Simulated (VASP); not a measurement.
# TlSn (P4/mmm) in VASP: a series of runs, part 2 of 2

VASP 6.6.1.

## (5) Single point, PBEsol (strain +0.000 along x and y, +0.030 along z)

The input, INCAR:

```
SYSTEM = TlSn
ALGO = Fast ; EDIFF = 1E-6
ENCUT = 520 ; GGA = PS
ISIF = 2 ; ISMEAR = 0
LASPH = .TRUE. ; LCHARG = .FALSE.
LREAL = .FALSE. ; LWAVE = .FALSE.
NBANDS = 20 ; NELM = 80
PREC = Accurate ; SIGMA = 0.15
```

The input, KPOINTS:

```
k-points
0
G
  14 14 12
  0 0 0
```

The input, POSCAR:

```
TlSn
1.0
    3.6147298654      0.0000000000      0.0000000000
    0.0000000000      3.6147298654      0.0000000000
    0.0000000000      0.0000000000      4.5062500000
Tl Sn
1 1
Direct
    0.0000000000      0.0000000000      0.0000000000
    0.5000000000      0.5000000000      0.5000000000
```

Launch:

```bash
cat potpaw_PBE.64/Tl_d/POTCAR potpaw_PBE.64/Sn_d/POTCAR > POTCAR
mpirun -np 1 vasp_std > vasp.out
```

Run time: 4.9 min. Hardware: 1 thread of Intel Xeon 8259CL, shared host; peak memory 0.41 GiB.

Results (log left out):

| Item | Value |
| --- | --- |
| Free energy | -6.7743 eV |
| Pressure | -2.7 GPa |
| Band gap on the k mesh | zero (an odd number of electrons rules out a gap without spin polarisation) |

Stress tensor (GPa, compression positive):
```
-2.99  0.00  0.00
 0.00 -2.99  0.00
 0.00  0.00 -2.26
```

Levels at points of the mesh, in eV from the Fermi level:
```csv
k point,band 11,band 12,band 13,band 14,band 15,band 16,band 17,band 18
"(0.00, 0.00, 0.00)",-10.22,-3.24,-1.74,1.82,1.82,5.28,6.13,8.50
"(0.50, 0.00, 0.00)",-7.45,-6.84,0.89,1.36,1.51,2.27,4.34,6.05
"(0.50, 0.50, 0.00)",-5.19,-4.47,-2.94,-2.94,2.25,4.08,4.08,4.30
"(0.00, 0.00, 0.50)",-8.49,-7.95,3.48,3.48,3.49,4.39,5.03,5.03
"(0.50, 0.00, 0.50)",-6.23,-5.63,-3.68,-3.39,4.48,6.94,6.99,7.31
"(0.50, 0.50, 0.50)",-5.03,-3.94,-0.99,-0.99,-0.11,-0.11,0.30,0.67
```

Caveat: the cell differs from its parent crystal (strain +0.000 along x and y, +0.030 along z); the PAW data sets were made with another functional, which shifts forces and pressure a little; spin-orbit coupling is left out, which moves the levels of the heavy elements.

## (6) Single point, PBEsol (strain +0.030 along x and y, -0.030 along z)

The input, INCAR:

```
PREC     = Accurate       # precision mode
ENCUT    = 520            # plane-wave cutoff, eV
EDIFF    = 1E-6           # SCF threshold, eV
ISMEAR   = 0              # smearing method
SIGMA    = 0.15           # smearing width, eV
LREAL    = False          # projectors in reciprocal space
LASPH    = True           # aspherical terms in the spheres
NELM     = 60             # most SCF steps
ALGO     = Fast           # electronic algorithm
ISIF     = 2              # what is computed and relaxed
LWAVE    = False          # write WAVECAR
LCHARG   = True           # write CHGCAR
GGA      = PS             # functional
LELF     = True           # ELF
LVHAR    = True         
NBANDS   = 20             # bands
```

The input, KPOINTS:

```
regular mesh
0
Gamma
  14 14 12
```

The input, POSCAR:

```
TlSn
1.0
    3.7231717614      0.0000000000      0.0000000000
    0.0000000000      3.7231717614      0.0000000000
    0.0000000000      0.0000000000      4.2437500000
Tl Sn
1 1
Direct
    0.0000000000      0.0000000000      0.0000000000
    0.5000000000      0.5000000000      0.5000000000
```

Potentials or basis: VASP PAW PBE potentials, release 64 (Tl_d, Sn_d).

Launch:

```bash
cat potpaw_PBE.64/Tl_d/POTCAR potpaw_PBE.64/Sn_d/POTCAR > POTCAR
mpirun -np 1 vasp_std > vasp.out
```

OUTCAR:

```text
PREC = Accurate
   ENCUT = 520
   EDIFF = 1E-6
   ISMEAR = 0
   LREAL = False
   LASPH = True
   NELM = 60
   ISIF = 2
   GGA = PS

 ion  position               nearest neighbor table
   1  0.000  0.000  0.000-   2 3.38   2 3.38   2 3.38   2 3.38   2 3.38   2 3.38   2 3.38   2 3.38

   2  0.500  0.500  0.500-   1 3.38   1 3.38   1 3.38   1 3.38   1 3.38   1 3.38   1 3.38   1 3.38

  LATTYP: Found a simple tetragonal cell.
 ALAT       =     3.7231717614
 C/A-ratio  =     1.1398211718

  Lattice vectors:

 A1 = (   3.7231717614,   0.0000000000,   0.0000000000)
 A2 = (   0.0000000000,   3.7231717614,   0.0000000000)
 A3 = (   0.0000000000,   0.0000000000,   4.2437500000)

Analysis of symmetry for initial positions (statically):
=====================================================================
 Subroutine PRICEL returns:
 Original cell was already a primitive cell.

 Routine SETGRP: Setting up the symmetry group for a
 simple tetragonal supercell.

 Subroutine GETGRP returns: Found 16 space group operations
 (whereof 16 operations were pure point group operations)
 out of a pool of 16 trial point group operations.

The static configuration has the point symmetry D_4h.

Analysis of symmetry for dynamics (positions and initial velocities):
=====================================================================
 Subroutine PRICEL returns:
 Original cell was already a primitive cell.

 Routine SETGRP: Setting up the symmetry group for a
 simple tetragonal supercell.

 Subroutine GETGRP returns: Found 16 space group operations
 (whereof 16 operations were pure point group operations)
 out of a pool of 16 trial point group operations.

The dynamic configuration has the point symmetry D_4h.

 Subroutine INISYM returns: Found 16 space group operations
 (whereof 16 operations are pure point group operations),
 and found     1 'primitive' translations

----------------------------------------------------------------------------------------

                                     Primitive cell

  volume of cell :      58.8269

  direct lattice vectors                    reciprocal lattice vectors
     3.723171761  0.000000000  0.000000000     0.268588200  0.000000000  0.000000000
     0.000000000  3.723171761  0.000000000     0.000000000  0.268588200  0.000000000
     0.000000000  0.000000000  4.243750000     0.000000000  0.000000000  0.235640648

  length of vectors
     3.723171761  3.723171761  4.243750000     0.268588200  0.268588200  0.235640648

  position of ions in fractional coordinates (direct lattice)
     0.000000000  0.000000000  0.000000000
     0.500000000  0.500000000  0.500000000

  ion indices of the primitive-cell ions
   primitive index   ion index
                 1           1
                 2           2

----------------------------------------------------------------------------------------

 KPOINTS: regular mesh

Automatic generation of k-mesh.
 Grid dimensions read from file:
 generate k-points for:   14   14   12

 Generating k-lattice:

  Cartesian coordinates                     Fractional coordinates (reciprocal lattice)
     0.019184871  0.000000000  0.000000000     0.071428571  0.000000000  0.000000000
     0.000000000  0.019184871  0.000000000     0.000000000  0.071428571  0.000000000
     0.000000000  0.000000000  0.019636721     0.000000000  0.000000000  0.083333333

  Length of vectors
     0.019184871  0.019184871  0.019636721

  Shift w.r.t. Gamma in fractional coordinates (k-lattice)
     0.000000000  0.000000000  0.000000000

 Subroutine IBZKPT returns following result:
 ===========================================

 Found    252 irreducible k-points:

 Following reciprocal coordinates:
            Coordinates               Weight
  0.000000  0.000000  0.000000      1.000000
  0.071429  0.000000  0.000000      4.000000
  0.142857  0.000000  0.000000      4.000000
  0.214286  0.000000  0.000000      4.000000
  0.285714  0.000000  0.000000      4.000000
  0.357143  0.000000  0.000000      4.000000
[... 16 lines left out ...]
  0.285714  0.214286  0.000000      8.000000
  0.357143  0.214286  0.000000      8.000000
 [... further k-points ...]
   k-points           NKPTS =    252   k-points in BZ     NKDIM =    252   number of bands    NBANDS=     20
   number of dos      NEDOS =    301   number of ions     NIONS =      2
   total plane-waves  NPLWV =  25088
   dimension x,y,z NGX =    28 NGY =   28 NGZ =   32
   dimension x,y,z NGXF=    56 NGYF=   56 NGZF=   64
   ions per type =               1   1
   NGX,Y,Z   is equivalent  to a cutoff of  12.50, 12.50, 12.54 a.u.
   NGXF,Y,Z  is equivalent  to a cutoff of  25.00, 25.00, 25.07 a.u.
 SYSTEM =  unknown system
   PREC   = accura    normal or accurate (medium, high low for compatibility)
   ISTART =      0    job   : 0-new  1-cont  2-samecut
   ICHARG =      2    charge: 1-file 2-atom 10-const
   ISPIN  =      1    spin polarized calculation?
   LNONCOLLINEAR =      F non collinear calculations
   LSORBIT =      F    spin-orbit coupling
   LASPH  =      T    aspherical Exc in radial PAW
   ENCUT  =  520.0 eV  38.22 Ry    6.18 a.u.   6.92  6.92  7.89*2*pi/ulx,y,z
   NELM   =     60;   NELMIN=  2; NELMDL= -5     # of ELM steps
   EDIFF  = 0.1E-05   stopping-criterion for ELM
   LREAL  =      F    real-space projection
   EDIFFG = 0.1E-04   stopping-criterion for IOM
   NSW    =      0    number of steps for IOM
   IBRION =     -1    ionic relax: 0-MD 1-quasi-New 2-CG
   NFREE  =      0    steps in history (QN), initial steepest desc. (CG)
   ISIF   =      2    stress and relaxation
   ISYM   =      2    0-nonsym 1-usesym 2-fastsym
   POTIM  = 0.5000    time-step for ionic-motion
   TEBEG  =    0.0;   TEEND  =   0.0 temperature during run
   PSTRESS=    0.0 pullay stress
   NELECT =      27.0000    total number of electrons
   NUPDOWN=      -1.0000    fix difference up-down
   EMIN   =  10.00;   EMAX   =-10.00  energy-range for DOS
   EFERMI =   0.00;   METHOD = LEGACY
   ISMEAR =     0;   SIGMA  =   0.15  broadening in eV -4-tet -1-fermi 0-gaus
   EFERMI_NEDOS =   21; number of points for ismear=-14 and -15
   IALGO  =     68    algorithm
   IMIX   =      4    mixing-type and parameters
     AMIX     =   0.40;   BMIX     =  1.00
     AMIX_MAG =   1.60;   BMIX_MAG =  1.00
  volume/ion in A,a.u.               =      29.41       198.49
  Fermi-wavevector in a.u.,A,eV,Ry     =   1.262808  2.386362 21.697005  1.594685
  Thomas-Fermi vector in A             =   2.396198
   LORBIT       =      0    0 simple, 1 ext, 2 COOP (PROOUT), +10 PAW based schemes
   GGA     = PS    functional components
   LHFCALC =     F    Hartree Fock is set to
   AEXX    =    0.0000 exact exchange contribution
   IVDW    =     0    specifies the selected vdW correction
   LEPSILON=     F    determine dielectric tensor
   LRPA    =     F    only Hartree local field effects (RPA)
 non-spin polarized calculation
 RMM-DIIS sequential band-by-band and
 Gauss-broadening in eV      SIGMA  =   0.15
  energy-cutoff  :      520.00
  volume of cell :       58.83
 maximum number of plane-waves:      1608
 NGX is ok and might be reduce to    28
   NGX = 13   NGY = 13   NGZ = 15

 number of electron      27.0000022 magnetization

 Free energy of the ion-electron system (eV)
  ---------------------------------------------------
  ext. energy  EPLUGINS =         0.00000000
  ---------------------------------------------------
  free energy    TOTEN  =        -6.75580863 eV

  energy without entropy =       -6.74490624  energy(sigma->0) =       -6.75035744

 E-fermi :   6.5125     XC(G=0): -10.1855

 val. band max:        6.5050280527   @ k =   0.4286   0.3571   0.2500
 cond. band min:       6.5149322506   @ k =   0.4286   0.2857   0.2500
 fundamental gap:      0.0099041979
 Fermi energy:         6.5124927801

 k-point     1 :       0.0000    0.0000    0.0000
  band No.  band energies     occupation
      1     -14.8990      2.00000
      2     -14.8783      2.00000
      3     -14.8542      2.00000
      4     -14.8542      2.00000
      5     -14.8457      2.00000
      6      -4.9113      2.00000
[... 12 lines left out ...]
     19      15.5230      0.00000
     20      15.5230      0.00000
[... 507 lines left out ...]
 k-point    24 :       0.3571    0.2143    0.0000
  band No.  band energies     occupation
      1     -14.8679      2.00000
      2     -14.8669      2.00000
      3     -14.8649      2.00000
      4     -14.8595      2.00000
      5     -14.8425      2.00000
      6      -4.7902      2.00000
[... 12 lines left out ...]
     19      15.2684      0.00000
     20      16.1323      0.00000

 [... further k-points ...]

------------------------ aborting loop because EDIFF is reached ----------------------------------------

  FORCE on cell =-STRESS in cart. coord.  units (eV):
  Direction    XX          YY          ZZ          XY          YZ          ZX
  --------------------------------------------------------------------------------------
  -------------------------------------------------------------------------------------
  Total       -1.1135794     -1.1135794     -0.7979659      0.0000000     -0.0000000      0.0000000
  in kB      -30.3288432    -30.3288432    -21.7329648      0.0000000     -0.0000000      0.0000000
  external PRESSURE =     -27.4635504 kB  Pullay stress =       0.0000000 kB

 VOLUME and BASIS-vectors are now :
 -----------------------------------------------------------------------------
  energy-cutoff  :      520.00
  volume of cell :       58.83
      direct lattice vectors                 reciprocal lattice vectors
     3.723171761  0.000000000  0.000000000     0.268588200  0.000000000  0.000000000
     0.000000000  3.723171761  0.000000000     0.000000000  0.268588200  0.000000000
     0.000000000  0.000000000  4.243750000     0.000000000  0.000000000  0.235640648

 POSITION                                       TOTAL-FORCE (eV/Angst)
 -----------------------------------------------------------------------------------
      0.00000      0.00000      0.00000         0.000000      0.000000      0.000000
      1.86159      1.86159      2.12188         0.000000      0.000000      0.000000
 -----------------------------------------------------------------------------------
    total drift:                                0.000000      0.000000      0.000000

  FREE ENERGIE OF THE ION-ELECTRON SYSTEM (eV)
  ---------------------------------------------------
  free  energy   TOTEN  =        -6.7558086335 eV

  energy  without entropy=       -6.7449062409  energy(sigma->0) =       -6.75035744
```

It took 4.6 min on 1 thread of Intel Xeon 8259CL, shared host; peak memory 0.4 GiB.

What came out:

| Item | Value |
| --- | --- |
| Free energy | -6.7558 eV |
| Pressure | -2.7 GPa |
| Band gap on the k mesh | zero (an odd number of electrons rules out a gap without spin polarisation) |

Levels at points of the mesh, in eV from the Fermi level:
| k point | band 11 | band 12 | band 13 | band 14 | band 15 | band 16 | band 17 | band 18 |
| --- | --- | --- | --- | --- | --- | --- | --- | --- |
| (0.00, 0.00, 0.00) | -10.20 | -2.65 | -0.96 | 1.22 | 1.22 | 4.92 | 5.68 | 8.59 |
| (0.50, 0.00, 0.00) | -7.58 | -7.01 | 1.63 | 1.87 | 2.25 | 2.93 | 3.71 | 5.26 |
| (0.50, 0.50, 0.00) | -5.47 | -4.83 | -3.12 | -3.12 | 2.60 | 4.76 | 4.89 | 4.89 |
| (0.00, 0.00, 0.50) | -8.23 | -7.69 | 3.17 | 3.17 | 3.19 | 3.91 | 4.63 | 4.63 |
| (0.50, 0.00, 0.50) | -6.11 | -5.56 | -3.56 | -3.38 | 3.98 | 6.41 | 6.79 | 6.95 |
| (0.50, 0.50, 0.50) | -5.16 | -4.09 | -0.85 | -0.85 | -0.07 | -0.07 | -0.05 | 0.42 |

Caveat: the cell differs from its parent crystal (strain +0.030 along x and y, -0.030 along z); the PAW data sets were made with another functional, which shifts forces and pressure a little; spin-orbit coupling is left out, which moves the levels of the heavy elements.

## (7) Single point, PBEsol (strain +0.015 along x and y, +0.000 along z)

The input, INCAR:

```
SYSTEM = TlSn
PREC = Accurate
ENCUT = 520
EDIFF = 1E-6
ISMEAR = 0
SIGMA = 0.15
LREAL = .FALSE.
LASPH = .TRUE.
NELM = 80
ALGO = Fast
ISIF = 2
LWAVE = .FALSE.
LCHARG = .FALSE.
GGA = PS
NBANDS = 20
```

The input, KPOINTS:

```
regular mesh
0
G
  14 14 12
  0 0 0
```

The input, POSCAR:

```
TlSn
1.0
    3.6689508134      0.0000000000      0.0000000000
    0.0000000000      3.6689508134      0.0000000000
    0.0000000000      0.0000000000      4.3750000000
Tl Sn
1 1
Direct
    0.0000000000      0.0000000000      0.0000000000
    0.5000000000      0.5000000000      0.5000000000
```

Launch:

```bash
cat potpaw_PBE.64/Tl_d/POTCAR potpaw_PBE.64/Sn_d/POTCAR > POTCAR
mpirun -np 1 vasp_std > vasp.out
```

Wall time 5.2 min (1 thread of Intel Xeon 8259CL, shared host); peak memory 0.41 GiB.

It converged, with:

- Free energy: -6.7650 eV
- Pressure: -2.8 GPa
- Band gap on the k mesh: zero (an odd number of electrons rules out a gap without spin polarisation)

Stress tensor (GPa, compression positive):
```
-3.09  0.00  0.00
 0.00 -3.09  0.00
 0.00  0.00 -2.12
```

Levels at points of the mesh, in eV from the Fermi level:
```
           k point  band 11  band 12  band 13  band 14  band 15  band 16  band 17  band 18
(0.00, 0.00, 0.00)   -10.20    -2.93    -1.37     1.52     1.52     5.06     5.90     8.52
(0.50, 0.00, 0.00)    -7.51    -6.93     1.26     1.59     1.87     2.58     4.02     5.65
(0.50, 0.50, 0.00)    -5.33    -4.65    -3.03    -3.03     2.41     4.47     4.47     4.51
(0.00, 0.00, 0.50)    -8.36    -7.82     3.31     3.31     3.37     4.17     4.82     4.82
(0.50, 0.00, 0.50)    -6.17    -5.60    -3.62    -3.39     4.21     6.68     6.91     7.15
(0.50, 0.50, 0.50)    -5.10    -4.02    -0.92    -0.92    -0.09    -0.09     0.13     0.54
```

Caveat: the cell differs from its parent crystal (strain +0.015 along x and y, +0.000 along z); the PAW data sets were made with another functional, which shifts forces and pressure a little; spin-orbit coupling is left out, which moves the levels of the heavy elements.

## (8) The runs side by side

```csv
cell,further INCAR settings,gap on the mesh (eV),pressure (GPa)
"a = 3.669, b = 3.669, c = 4.244 Å, 2 atoms",ALGO = Fast; EDIFF = 1e-06; NBANDS = 20,none,-1.7
"a = 3.615, b = 3.615, c = 4.441 Å, 2 atoms",ALGO = Fast; EDIFF = 1e-07; NBANDS = 20,none,-2.3
"a = 3.669, b = 3.669, c = 4.309 Å, 2 atoms",ALGO = Fast; EDIFF = 1e-07; NBANDS = 20,none,-2.3
"a = 3.615, b = 3.615, c = 4.506 Å, 2 atoms",ALGO = Fast; EDIFF = 1e-06; NBANDS = 20,none,-2.7
"a = 3.723, b = 3.723, c = 4.244 Å, 2 atoms",ALGO = Fast; EDIFF = 1e-06; NBANDS = 20,none,-2.7
"a = 3.669, b = 3.669, c = 4.375 Å, 2 atoms",ALGO = Fast; EDIFF = 1e-06; NBANDS = 20,none,-2.8
```

Alike in all rows: task single point; level PBEsol; potentials or basis VASP PAW PBE potentials, release 64 (Tl_d, Sn_d); no spin polarisation; k mesh 14 × 14 × 12; cutoff (eV) 520; smearing gaussian 0.15 eV.

Caveats: the PAW data sets were made with another functional, which shifts forces and pressure a little; spin-orbit coupling is left out, which moves the levels of the heavy elements.

Total energies depend on the potentials used, so only differences within one code and one set of settings carry meaning.

The gap in the log of VASP goes by the Fermi energy; the results here count the filled bands.